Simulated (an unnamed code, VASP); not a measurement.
# Cross-check of TiO2 (Anatase) between VASP and the unnamed code

One calculation is typed for both programs; each brings its own data sets and cutoff. How far apart do they land?

Program: the unnamed code. Level of theory: plane waves, with VASP 6.6.1 beside it; single point at LDA. Results are calculated unless marked as measured.

## (1) Starting point

The structure is tetragonal, space group I4_1/amd (No. 141). The conventional cell has a = 3.784 Å, b = 3.784 Å, c = 9.515 Å, α = 90.00°, β = 90.00°, γ = 90.00°. Nearest to Ti lie 6 O at 1.93 to 1.98 Å. O has 3 Ti at 1.93 to 1.98 Å nearest. Farther neighbours and most contacts between anions are not listed.

Coordinates:

```cif
data_structure
_symmetry_space_group_name_H-M 'P 1'
_symmetry_Int_Tables_number 1
_cell_length_a 5.4582
_cell_length_b 5.4582
_cell_length_c 5.4582
_cell_angle_alpha 139.435
_cell_angle_beta 139.435
_cell_angle_gamma 58.713
_cell_volume 68.13
loop_
_atom_site_label
_atom_site_type_symbol
_atom_site_fract_x
_atom_site_fract_y
_atom_site_fract_z
_atom_site_occupancy
Ti1 Ti 0.75000 0.25000 0.50000 1
Ti2 Ti 0.00000 0.00000 0.00000 1
O3 O 0.79190 0.79190 0.00000 1
O4 O 0.54190 0.04190 0.50000 1
O5 O 0.95810 0.45810 0.50000 1
O6 O 0.20810 0.20810 0.00000 1
```

## (2) VASP: single point, LDA

With cell and atoms fixed, the geometry can't cause a difference; cores, projectors, grids and the points listed under the comparison can.

Lines of VASP's logs that name or quote its potential files are left out.

File INCAR:

```
SYSTEM = TiO2
PREC = Accurate
ENCUT = 420
EDIFF = 1E-08
NELM = 100
ISMEAR = 0
SIGMA = 0.01
LREAL = .FALSE.
ALGO = Normal
GGA = CA
NBANDS = 30
LASPH = .TRUE.
LORBIT = 11
LWAVE = .TRUE.
LCHARG = .FALSE.
KPAR = 8
```

File POSCAR:

```
TiO2
1.0
   -1.8921000000      1.8921000000      4.7573000000
    1.8921000000     -1.8921000000      4.7573000000
    1.8921000000      1.8921000000     -4.7573000000
Ti O
2 4
Direct
    0.7500000000      0.2500000000      0.5000000000
    0.0000000000      0.0000000000      0.0000000000
    0.7919000000      0.7919000000      0.0000000000
    0.5419000000      0.0419000000      0.5000000000
    0.9581000000      0.4581000000      0.5000000000
    0.2081000000      0.2081000000      0.0000000000
```

File KPOINTS:

```
Automatic mesh
0
Gamma
6 6 6
0 0 0
```

Potentials, in the order of the species: Ti_sv and O (PBE family, release 64).

Run with:

```bash
mpirun -np 8 vasp_std
```

Numbers of over 12 decimals in the logs are rounded to 6 here.

What it wrote:

```text
[banner, memory and clock lines left out]
running    8 mpi-ranks, on    1 nodes
 distrk:  each k-point on    1 cores,    8 groups
 distr:  one band on    1 cores,    1 groups

 POSCAR found type information on POSCAR TiO
 POSCAR found :  2 types and       6 ions
|                                                                             |
|           W    W    AA    RRRRR   N    N  II  N    N   GGGG   !!!           |
|           W    W   A  A   R    R  NN   N  II  NN   N  G    G  !!!           |
|           W    W  A    A  R    R  N N  N  II  N N  N  G       !!!           |
|           W WW W  AAAAAA  RRRRR   N  N N  II  N  N N  G  GGG   !            |
|           WW  WW  A    A  R   R   N   NN  II  N   NN  G    G                |
|           W    W  A    A  R    R  N    N  II  N    N   GGGG   !!!           |
|                                                                             |
|     For optimal performance we recommend to set                             |
|       NCORE = 2 up to number-of-cores-per-socket                            |
|     NCORE specifies how many cores store one orbital (NPAR=cpu/NCORE).      |
|     This setting can greatly improve the performance of VASP for DFT.       |
|     The default, NCORE=1 might be grossly inefficient on modern             |
|     multi-core architectures or massively parallel machines. Do your        |
|     Unfortunately you need to use the default for GW and RPA                |
|     calculations (for HF NCORE is supported but not extensively tested      |
|     yet).                                                                   |
|                                                                             |

|                                                                             |
|               ----> ADVICE to this user running VASP <----                  |
|                                                                             |
|     You enforced a specific xc type in the INCAR file but a different       |
|     [... a line on the potential file left out ...]
|     I HOPE YOU KNOW WHAT YOU ARE DOING!                                     |
|                                                                             |

 LDA part: xc-table for (Slater(with rela. corr.)+CA(PZ))
 , standard interpolation
 POSCAR, INCAR and KPOINTS ok, starting setup
 FFT: planning ... GRIDC
 FFT: planning ... GRID_SOFT
 FFT: planning ... GRID
 WAVECAR not read
 entering main loop
       N       E                     dE             d eps       ncg     rms          rms(c)
DAV:   1     0.607150114357E+03    0.60715E+03   -0.21930E+04  1808   0.161E+03
DAV:   2     0.182773834699E+02   -0.58887E+03   -0.55874E+03  2040   0.503E+02
DAV:   3    -0.710020475304E+02   -0.89279E+02   -0.88293E+02  2678   0.189E+02
DAV:   4    -0.750966993905E+02   -0.40947E+01   -0.40903E+01  2514   0.390E+01
DAV:   5    -0.752595415270E+02   -0.16284E+00   -0.16281E+00  2422   0.619E+00    0.323E+01
DAV:   6    -0.595911365482E+02    0.15668E+02   -0.96858E+01  2312   0.959E+01    0.116E+01
DAV:   7    -0.592259220705E+02    0.36521E+00   -0.15163E+01  2308   0.317E+01    0.886E+00
DAV:   8    -0.591233509669E+02    0.10257E+00   -0.33394E+00  2172   0.185E+01    0.384E+00
DAV:   9    -0.589671008512E+02    0.15625E+00   -0.10257E+00  2182   0.976E+00    0.102E+00
DAV:  10    -0.589750100760E+02   -0.79092E-02   -0.10794E-01  2150   0.242E+00    0.530E-01
DAV:  11    -0.589698803766E+02    0.51297E-02   -0.24623E-02  2262   0.102E+00    0.770E-02
DAV:  12    -0.589700988013E+02   -0.21842E-03   -0.20335E-03  1932   0.514E-01    0.156E-01
DAV:  13    -0.589699064706E+02    0.19233E-03   -0.54362E-04  2144   0.239E-01    0.362E-02
DAV:  14    -0.589699033196E+02    0.31510E-05   -0.72623E-05  2536   0.765E-02    0.126E-02
DAV:  15    -0.589699030901E+02    0.22951E-06   -0.10478E-05  2308   0.309E-02    0.586E-03
DAV:  16    -0.589699029664E+02    0.12366E-06   -0.78577E-07  2106   0.795E-03    0.221E-03
DAV:  17    -0.589699029468E+02    0.19621E-07   -0.20476E-07  2268   0.320E-03    0.298E-04
DAV:  18    -0.589699029472E+02   -0.38017E-09   -0.71500E-09   978   0.609E-04
   1 F= -.58969903E+02 E0= -.58969903E+02  d E =-.111412E-12
 writing wavefunctions
```

From OUTCAR (step 2):

```text
ion  position               nearest neighbor table
   1  0.750  0.250  0.500-   3 1.93   6 1.93   3 1.93   6 1.93   5 1.98   4 1.98
   2  0.000  0.000  0.000-   4 1.93   5 1.93   4 1.93   5 1.93   3 1.98   6 1.98
   3  0.792  0.792  0.000-   1 1.93   1 1.93   2 1.98
   4  0.542  0.042  0.500-   2 1.93   2 1.93   1 1.98
   5  0.958  0.458  0.500-   2 1.93   2 1.93   1 1.98
   6  0.208  0.208  0.000-   1 1.93   1 1.93   2 1.98

  LATTYP: Found a body centered tetragonal cell.
 ALAT       =     3.7842000000
 C/A-ratio  =     2.5142962846

 Subroutine GETGRP returns: Found 16 space group operations
 (whereof  8 operations were pure point group operations)

The static configuration has the point symmetry D_2d.
 The point group associated with its full space group is D_4h.

 Found     30 irreducible k-points:

   k-points           NKPTS =     30   k-points in BZ     NKDIM =     30   number of bands    NBANDS=     30

   dimension x,y,z NGX =    36 NGY =   36 NGZ =   36
   dimension x,y,z NGXF=    72 NGYF=   72 NGZF=   72

   ENCUT  =  420.0 eV  30.87 Ry    5.56 a.u.   9.12  9.12  9.12*2*pi/ulx,y,z

   NELECT =      48.0000    total number of electrons

 k-points in reciprocal lattice and weights: Automatic mesh
   0.00000000  0.00000000  0.00000000       0.005
   0.16666667 -0.00000000  0.00000000       0.037
   0.33333333  0.00000000  0.00000000       0.037
   0.50000000  0.00000000  0.00000000       0.019
   0.16666667  0.16666667  0.00000000       0.037
   0.33333333  0.16666667 -0.00000000       0.074
   0.50000000  0.16666667  0.00000000       0.074
  -0.33333333  0.16666667 -0.00000000       0.074
  -0.16666667  0.16666667  0.00000000       0.019
[...]
-0.33333333 -0.33333333  0.33333333       0.009
   0.50000000  0.50000000  0.50000000       0.005

 average (electrostatic) potential at core
       1 -76.7997       2 -76.7997       3 -70.3112       4 -70.3112       5 -70.3112
       6 -70.3112

 E-fermi :   3.0280

 k-point     1 :       0.0000    0.0000    0.0000
  band No.  band energies     occupation
    ...
     20       2.2520      2.00000
     21       2.2520      2.00000
     22       2.2561      2.00000
     23       2.5449      2.00000
     24       2.5449      2.00000
     25       5.0181      0.00000
     26       5.7857      0.00000
     27       6.9330      0.00000
     28       6.9330      0.00000
     29       6.9737      0.00000
    ...

 k-point     2 :       0.1667   -0.0000    0.0000
  band No.  band energies     occupation
    ...
     20       1.6887      2.00000
     21       1.9892      2.00000
     22       2.2457      2.00000
     23       2.2818      2.00000
     24       2.5545      2.00000
     25       5.6038      0.00000
     26       5.8984      0.00000
     27       6.4106      0.00000
     28       6.6433      0.00000
     29       6.8669      0.00000
    ...

 k-point     3 :       0.3333    0.0000    0.0000
  band No.  band energies     occupation
    ...
     20       1.1382      2.00000
     21       1.3161      2.00000
     22       2.1369      2.00000
     23       2.2008      2.00000
     24       2.4344      2.00000
     25       6.0226      0.00000
     26       6.3438      0.00000
     27       6.4951      0.00000
     28       6.5626      0.00000
     29       6.8744      0.00000
    ...

  Total       -4.2930267     -4.2930267     -3.9152395      0.0000000     -0.0000000      0.0000000
  in kB     -100.9637496   -100.9637496    -92.0789205      0.0000000     -0.0000000      0.0000000
  external PRESSURE =     -98.0021399 kB  Pullay stress =       0.0000000 kB

  energy-cutoff  :      420.00
  volume of cell :       68.13
      direct lattice vectors                 reciprocal lattice vectors
    -1.892100000  1.892100000  4.757300000     0.000000000  0.264256646  0.105101633
     1.892100000 -1.892100000  4.757300000     0.264256646  0.000000000  0.105101633
     1.892100000  1.892100000 -4.757300000     0.264256646  0.264256646  0.000000000

 POSITION                                       TOTAL-FORCE (eV/Angst)
 -----------------------------------------------------------------------------------
      0.00000      1.89210      2.37865         0.000000      0.000000     -0.000000
      0.00000      0.00000      0.00000         0.000000      0.000000      0.000000
      0.00000      0.00000      7.53461        -0.000000      0.000000      0.084970
      0.00000      1.89210      0.39866         0.000000     -0.000000      0.084970
      0.00000      1.89210      4.35864         0.000000     -0.000000     -0.084970
      0.00000      0.00000      1.97999        -0.000000      0.000000     -0.084970
 -----------------------------------------------------------------------------------
    total drift:                               -0.000000      0.000000     -0.000000

  FREE ENERGIE OF THE ION-ELECTRON SYSTEM (eV)
  ---------------------------------------------------
  free  energy   TOTEN  =       -58.9699029472 eV

  energy  without entropy=      -58.9699029472  energy(sigma->0) =      -58.96990295

 total charge
# of ion       s       p       d       tot
------------------------------------------
    1        2.227   6.309   1.782  10.318
    2        2.227   6.309   1.782  10.318
    3        1.578   3.487   0.000   5.065
    4        1.578   3.487   0.000   5.065
    5        1.578   3.487   0.000   5.065
    6        1.578   3.487   0.000   5.065
--------------------------------------------------
tot         10.766  26.566   3.565  40.897

[... 3 further parts left out ...]
```

The run ends at a pressure of -9.80 GPa, with forces up to 0.085 eV/Å.

(Continued in part 2 of 2.)

[Lines on the potential files, build, host, timing and source positions are cut from VASP's logs without a mark.]

[Logs are printed without paths, hosts, clocks, repeated set-up lines and the standing remarks that a program may print on its own settings, such as how far it seeks lower states.]

[Hosts, paths, dates, database ids (printed as entryN), source tags and the programs' standing remarks are cut or masked in the printed files.]
